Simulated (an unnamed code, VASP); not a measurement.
**Cross-check of SmS between VASP and the unnamed code**

One calculation is typed for both programs; each brings its own data sets and cutoff. How far apart do they land?

Calculated with the unnamed code; plane waves, with VASP 6.6.1 beside it; zone-centre phonons at PBEsol, DFT+U.

In doubt: a part-filled 4f shell, where there is one, can sit in one of many states, so energies may not be the lowest and differences between runs may mislead; derivatives with an open 4f shell can jump between states, which bears on forces and vibrations.

**1. Starting point**

Symmetry: Fm-3m, No. 225, cubic system. The conventional cell has a = 5.878 Å, b = 5.878 Å, c = 5.878 Å, α = 90.00°, β = 90.00°, γ = 90.00°. Sm has 6 S at 2.94 Å nearest. Nearest to S lie 6 Sm at 2.94 Å. Farther neighbours and most contacts between anions are not listed.

Coordinates:

```xyz
2
Lattice="0.0000 2.9388 2.9388 2.9388 0.0000 2.9388 2.9388 2.9388 0.0000" Properties=species:S:1:pos:R:3 pbc="T T T"
Sm    2.9388    2.9388    2.9388
S     0.0000    0.0000    0.0000
```

**2. VASP: zone-centre phonons, PBEsol, DFT+U**

Second derivatives magnify differences that forces hide, and they need a tight electronic threshold.

Lines of VASP's logs that name or quote its potential files are left out.

The input, INCAR:

```
SYSTEM = SmS
PREC = Accurate
ENCUT = 450
EDIFF = 1E-08
NELM = 150
ISMEAR = 1
SIGMA = 0.15
LREAL = .FALSE.
ALGO = Normal
GGA = PS
NBANDS = 18
ISPIN = 2
MAGMOM = 5 0
LDAU = .TRUE.
LDAUTYPE = 2
LDAUL = 3 -1
LDAUU = 6 0
LDAUJ = 0 0
LDAUPRINT = 1
LASPH = .TRUE.
LMAXMIX = 6
AMIX = 0.2
BMIX = 1E-04
AMIX_MAG = 0.8
BMIX_MAG = 1E-04
LORBIT = 11
LWAVE = .FALSE.
LCHARG = .FALSE.
KPAR = 4
IBRION = 6
NFREE = 2
POTIM = 0.015
NSW = 1
ISIF = 2
```

The input, POSCAR:

```
SmS
1.0
    0.0000000000      2.9387925413      2.9387925413
    2.9387925413      0.0000000000      2.9387925413
    2.9387925413      2.9387925413      0.0000000000
Sm S
1 1
Direct
    0.5000000000      0.5000000000      0.5000000000
    0.0000000000      0.0000000000      0.0000000000
```

The input, KPOINTS:

```
Automatic mesh
0
Gamma
14 14 14
0 0 0
```

PAW data sets: Sm and S (PBE family, release 64).

Launch:

```console
mpirun -np 4 vasp_std
```

Numbers of over 12 decimals in the logs are rounded to 6 here.

The log of the run:

```text
[banner, memory and clock lines left out]
running    4 mpi-ranks, on    1 nodes
 distrk:  each k-point on    1 cores,    4 groups
 distr:  one band on    1 cores,    1 groups

 POSCAR found type information on POSCAR SmS
 POSCAR found :  2 types and       2 ions
|                                                                             |
|               ----> ADVICE to this user running VASP <----                  |
|                                                                             |
|     You enforced a specific xc type in the INCAR file but a different       |
|     [... a line on the potential file left out ...]
|     I HOPE YOU KNOW WHAT YOU ARE DOING!                                     |
|                                                                             |

 LDA part: xc-table for (Slater+PW92), standard interpolation
 POSCAR, INCAR and KPOINTS ok, starting setup
 FFT: planning ... GRIDC
 FFT: planning ... GRID_SOFT
 FFT: planning ... GRID
 WAVECAR not read
 entering main loop
       N       E                     dE             d eps       ncg     rms          rms(c)
DAV:   1     0.137901872486E+03    0.13790E+03   -0.75736E+03  9264   0.402E+03
DAV:   2     0.123792609381E+02   -0.12552E+03   -0.11432E+03  9646   0.325E+02
DAV:   3    -0.774882314527E+01   -0.20128E+02   -0.19691E+02 12160   0.135E+02
DAV:   4    -0.971350929712E+01   -0.19647E+01   -0.19171E+01 14588   0.325E+01
DAV:   5    -0.985554788474E+01   -0.14204E+00   -0.14172E+00 12724   0.804E+00    0.314E+01
DAV:   6    -0.152510966488E+02   -0.53955E+01   -0.64511E+00 13440   0.381E+01    0.204E+01
DAV:   7    -0.161013792281E+02   -0.85028E+00   -0.34915E+00 11246   0.311E+01    0.134E+01
DAV:   8    -0.168325489211E+02   -0.73117E+00   -0.42883E-01 13570   0.146E+01    0.992E+00
DAV:   9    -0.171142887947E+02   -0.28174E+00   -0.23577E-01 13532   0.949E+00    0.847E+00
DAV:  10    -0.171821444790E+02   -0.67856E-01   -0.32793E-02 13638   0.413E+00    0.551E+00
DAV:  11    -0.172597765458E+02   -0.77632E-01   -0.13188E-02 13840   0.230E+00    0.428E+00
DAV:  12    -0.172881169348E+02   -0.28340E-01   -0.43340E-02 12128   0.451E+00    0.489E-01
DAV:  13    -0.172889329251E+02   -0.81599E-03   -0.32802E-03 14500   0.735E-01    0.630E-01
DAV:  14    -0.172895080417E+02   -0.57512E-03   -0.40482E-04 12672   0.331E-01    0.328E-01
DAV:  15    -0.172900083464E+02   -0.50030E-03   -0.97862E-05 14490   0.114E-01    0.213E-01
DAV:  16    -0.172901742390E+02   -0.16589E-03   -0.24723E-05 14098   0.797E-02    0.128E-01
DAV:  17    -0.172902521874E+02   -0.77948E-04   -0.63666E-05 13486   0.185E-01    0.114E-01
DAV:  18    -0.172902533016E+02   -0.11142E-05   -0.97736E-06 13670   0.588E-02    0.455E-02
DAV:  19    -0.172902536885E+02   -0.38693E-06   -0.17251E-06 13562   0.116E-02    0.387E-02
DAV:  20    -0.172902536191E+02    0.69469E-07   -0.37435E-07 13148   0.812E-03    0.264E-02
DAV:  21    -0.172902536493E+02   -0.30212E-07   -0.11066E-07 13234   0.356E-03    0.150E-02
DAV:  22    -0.172902535850E+02    0.64231E-07   -0.59968E-08 12466   0.333E-03    0.269E-03
DAV:  23    -0.172902535911E+02   -0.60318E-08   -0.84140E-09  8836   0.128E-03
   1 F= -.17290254E+02 E0= -.17290820E+02  d E =0.170006E-02  mag=     6.0003
[...]
2 F= -.17289884E+02 E0= -.17290450E+02  d E =0.169939E-02  mag=     6.0003
[...]
3 F= -.17289884E+02 E0= -.17290450E+02  d E =0.169935E-02  mag=     6.0003
[...]
4 F= -.17289886E+02 E0= -.17290452E+02  d E =0.169940E-02  mag=     6.0003
 Finite differences progress:
  Degree of freedom:   2/  2
  Displacement:        1/  2
  Total:               3/  4
 bond charge predicted
       N       E                     dE             d eps       ncg     rms          rms(c)
DAV:   1    -0.172845788458E+02    0.53067E-02   -0.62421E-01 17698   0.300E+00    0.269E-01
DAV:   2    -0.172901084514E+02   -0.55296E-02   -0.57280E-02 32278   0.231E+00    0.142E-01
DAV:   3    -0.172900333236E+02    0.75128E-04   -0.10204E-03 25444   0.164E-01    0.101E-01
DAV:   4    -0.172898737289E+02    0.15959E-03   -0.80660E-04 27514   0.176E-01    0.537E-02
DAV:   5    -0.172898860524E+02   -0.12324E-04   -0.14545E-04 26252   0.697E-02    0.373E-02
DAV:   6    -0.172898895968E+02   -0.35444E-05   -0.28457E-05 31604   0.390E-02    0.249E-02
DAV:   7    -0.172898849936E+02    0.46032E-05   -0.18974E-05 28136   0.293E-02    0.854E-03
DAV:   8    -0.172898855468E+02   -0.55322E-06   -0.47971E-06 26644   0.143E-02    0.642E-03
DAV:   9    -0.172898855433E+02    0.34966E-08   -0.90011E-07 30808   0.581E-03    0.415E-03
DAV:  10    -0.172898855744E+02   -0.31050E-07   -0.29649E-07 27848   0.371E-03    0.364E-03
DAV:  11    -0.172898855785E+02   -0.40973E-08   -0.52996E-08 24856   0.170E-03
   5 F= -.17289886E+02 E0= -.17290452E+02  d E =0.169937E-02  mag=     6.0003
 Finite differences progress:
  Degree of freedom:   2/  2
  Displacement:        2/  2
  Total:               4/  4
```

From OUTCAR (step 2):

```text
ion  position               nearest neighbor table
   1  0.500  0.500  0.500-   2 2.94   2 2.94   2 2.94   2 2.94   2 2.94   2 2.94
   2  0.000  0.000  0.000-   1 2.94   1 2.94   1 2.94   1 2.94   1 2.94   1 2.94

  LATTYP: Found a face centered cubic cell.
 ALAT       =     5.8775850826

 Subroutine GETGRP returns: Found 48 space group operations
 (whereof 48 operations were pure point group operations)

The static configuration has the point symmetry O_h .

 Found    104 irreducible k-points:

   k-points           NKPTS =    104   k-points in BZ     NKDIM =    104   number of bands    NBANDS=     18

   dimension x,y,z NGX =    30 NGY =   30 NGZ =   30
   dimension x,y,z NGXF=    60 NGYF=   60 NGZF=   60

   ENCUT  =  450.0 eV  33.07 Ry    5.75 a.u.   7.19  7.19  7.19*2*pi/ulx,y,z

   NELECT =      22.0000    total number of electrons

 k-points in reciprocal lattice and weights: Automatic mesh
   0.00000000  0.00000000  0.00000000       0.000
   0.07142857  0.00000000  0.00000000       0.003
   0.14285714  0.00000000  0.00000000       0.003
   0.21428571  0.00000000  0.00000000       0.003
   0.28571429  0.00000000  0.00000000       0.003
   0.35714286  0.00000000  0.00000000       0.003
   0.42857143  0.00000000  0.00000000       0.003
   0.50000000  0.00000000  0.00000000       0.001
   0.07142857  0.07142857  0.00000000       0.002
[...]
0.50000000  0.35714286  0.07142857       0.017
[...]
E-fermi :   3.9504

 spin component 1
 k-point     1 :       0.0000    0.0000    0.0000
  band No.  band energies     occupation
    ...
      7       1.5532      1.00000
      8       1.5532      1.00000
      9       3.1516      1.00000
     10       3.1517      1.00000
     11       3.1517      1.00000
     12       4.0725      0.00652
     13       4.0725      0.00648
     14       4.0725      0.00645
     15       5.6056     -0.00000
     16       5.6066     -0.00000
    ...

 k-point     2 :       0.0714    0.0000    0.0000
  band No.  band energies     occupation
    ...
      7       1.4953      1.00000
      8       1.4956      1.00000
      9       3.1418      1.00000
     10       3.1418      1.00000
     11       3.1519      1.00000
     12       3.9508      0.49795
     13       3.9888      0.29104
     14       3.9894      0.28791
     15       5.6249     -0.00000
     16       5.7145     -0.00000
    ...

 k-point     3 :       0.1429    0.0000    0.0000
  band No.  band energies     occupation
    ...
     10       3.1168      1.00000
     11       3.1525      1.00000
     12       3.7587      1.03504
     13       3.8241      1.00008
     14       3.8245      0.99950
     15       5.6821     -0.00000
     16       6.0048     -0.00000
     17       6.0049     -0.00000
     18       6.6929     -0.00000

 k-point     4 :       0.2143    0.0000    0.0000
  band No.  band energies     occupation
    ...
     10       3.0857      1.00000
     11       3.1536      1.00000
     12       3.6112      1.00315
     13       3.6784      1.01392
     14       3.6786      1.01397
     15       5.8310     -0.00000
     16       6.4410     -0.00000
     17       6.4410     -0.00000
     18       7.5352      0.00000

 k-point     5 :       0.2857    0.0000    0.0000
  band No.  band energies     occupation
    ...
     10       3.0564      1.00000
     11       3.1548      1.00000
     12       3.5130      1.00015
     13       3.5776      1.00123
     14       3.5776      1.00124
     15       6.1045     -0.00000
     16       6.9972      0.00000
     17       6.9972      0.00000
     18       8.2986      0.00000

 k-point     6 :       0.3571    0.0000    0.0000
  band No.  band energies     occupation
    ...
     10       3.0334      1.00000
     11       3.1558      1.00000
     12       3.4536      1.00001
     13       3.5155      1.00016
     14       3.5155      1.00016
     15       6.5137     -0.00000
     16       7.6265      0.00000
     17       7.6265      0.00000
     18       8.6491      0.00000

  Total        0.0098106      0.0041530      0.0041530      0.0000000      0.0000000      0.0000000
  in kB        0.3096473      0.1310784      0.1310784      0.0000000      0.0000000      0.0000000
  external PRESSURE =       0.1906014 kB  Pullay stress =       0.0000000 kB

  energy-cutoff  :      450.00
  volume of cell :       50.76
      direct lattice vectors                 reciprocal lattice vectors
     0.000000000  2.938792541  2.938792541    -0.170137903  0.170137903  0.170137903
     2.938792541  0.000000000  2.938792541     0.170137903 -0.170137903  0.170137903
     2.938792541  2.938792541  0.000000000     0.170137903  0.170137903 -0.170137903

 POSITION                                       TOTAL-FORCE (eV/Angst)
 -----------------------------------------------------------------------------------
      2.93879      2.93879      2.93879        -0.049062      0.000000      0.000000
     -0.01500      0.00000      0.00000         0.049062      0.000000      0.000000
 -----------------------------------------------------------------------------------
    total drift:                               -0.000051     -0.000000     -0.000000

  FREE ENERGIE OF THE ION-ELECTRON SYSTEM (eV)
  ---------------------------------------------------
  free  energy   TOTEN  =       -17.2898855785 eV

  energy  without entropy=      -17.2915849504  energy(sigma->0) =      -17.29045204

 Eigenvectors and eigenvalues of the dynamical matrix
 ----------------------------------------------------

   1 f  =    5.500061 THz    34.557903 2PiTHz  183.462290 cm-1    22.746415 meV
             X         Y         Z           dx          dy          dz
      2.938793  2.938793  2.938793     0.419273   -0.000000    0.000000
      0.000000  0.000000  0.000000    -0.907860   -0.000000    0.000000

   2 f  =    5.500061 THz    34.557903 2PiTHz  183.462290 cm-1    22.746415 meV
             X         Y         Z           dx          dy          dz
      2.938793  2.938793  2.938793     0.000000   -0.419273   -0.000000
      0.000000  0.000000  0.000000     0.000000    0.907860   -0.000000

   3 f  =    5.500061 THz    34.557903 2PiTHz  183.462290 cm-1    22.746415 meV
             X         Y         Z           dx          dy          dz
      2.938793  2.938793  2.938793     0.000000    0.000000   -0.419273
      0.000000  0.000000  0.000000     0.000000    0.000000    0.907860

   4 f/i=    0.000108 THz     0.000676 2PiTHz    0.003587 cm-1     0.000445 meV
             X         Y         Z           dx          dy          dz
      2.938793  2.938793  2.938793     0.576278    0.697068    0.078797
      0.000000  0.000000  0.000000     0.266140    0.321924    0.036391

   5 f/i=    0.000108 THz     0.000676 2PiTHz    0.003587 cm-1     0.000445 meV
             X         Y         Z           dx          dy          dz
      2.938793  2.938793  2.938793    -0.656722    0.571926   -0.256566
      0.000000  0.000000  0.000000    -0.303292    0.264130   -0.118489

   6 f/i=    0.000108 THz     0.000676 2PiTHz    0.003587 cm-1     0.000445 meV
             X         Y         Z           dx          dy          dz
      2.938793  2.938793  2.938793    -0.246635    0.105859    0.867280
      0.000000  0.000000  0.000000    -0.113902    0.048889    0.400533

 ELASTIC MODULI CONTR FROM IONIC RELAXATION (kBar)
 Direction    XX          YY          ZZ          XY          YZ          ZX
 --------------------------------------------------------------------------------
 XX           0.0000      0.0000      0.0000      0.0000      0.0000      0.0000
 YY           0.0000      0.0000      0.0000      0.0000      0.0000      0.0000
 ZZ           0.0000      0.0000      0.0000      0.0000      0.0000      0.0000
 XY           0.0000      0.0000      0.0000      0.0000      0.0000      0.0000
 YZ           0.0000      0.0000      0.0000      0.0000      0.0000      0.0000
 ZX           0.0000      0.0000      0.0000      0.0000      0.0000      0.0000
 --------------------------------------------------------------------------------

 total charge
# of ion       s       p       d       f       tot
--------------------------------------------------
    1        2.021   5.678   0.288   5.766  13.753
    2        1.314   2.429   0.000   0.000   3.743
--------------------------------------------------
tot          3.335   8.107   0.288   5.766  17.496

 magnetization (x)
# of ion       s       p       d       f       tot
--------------------------------------------------
    1       -0.017  -0.087   0.062   5.743   5.701
    2       -0.007  -0.066   0.000   0.000  -0.073
--------------------------------------------------
tot         -0.024  -0.153   0.062   5.743   5.628

[... 6 further parts left out ...]
```

CONTCAR:

```
SmS
   1.00000000000000
     0.0000000000000000    2.9387925412999998    2.9387925412999998
     2.9387925412999998    0.0000000000000000    2.9387925412999998
     2.9387925412999998    2.9387925412999998    0.0000000000000000
  Sm              S
     1     1
Direct
     0.5000000000000000    0.5000000000000000    0.5000000000000000
     0.0025520685433216   -0.0025520685433216   -0.0025520685433216
```

DFT+U on an f shell has many metastable occupations, and no search among them was made.

[end of part 1 of 2]

[Lines on the potential files, build, host, timing and source positions are cut from VASP's logs without a mark.]

[Logs are printed without paths, hosts, clocks, repeated set-up lines and the standing remarks that a program may print on its own settings, such as how far it seeks lower states.]

[Hosts, paths, dates, database ids (printed as entryN), source tags and the programs' standing remarks are cut or masked in the printed files.]
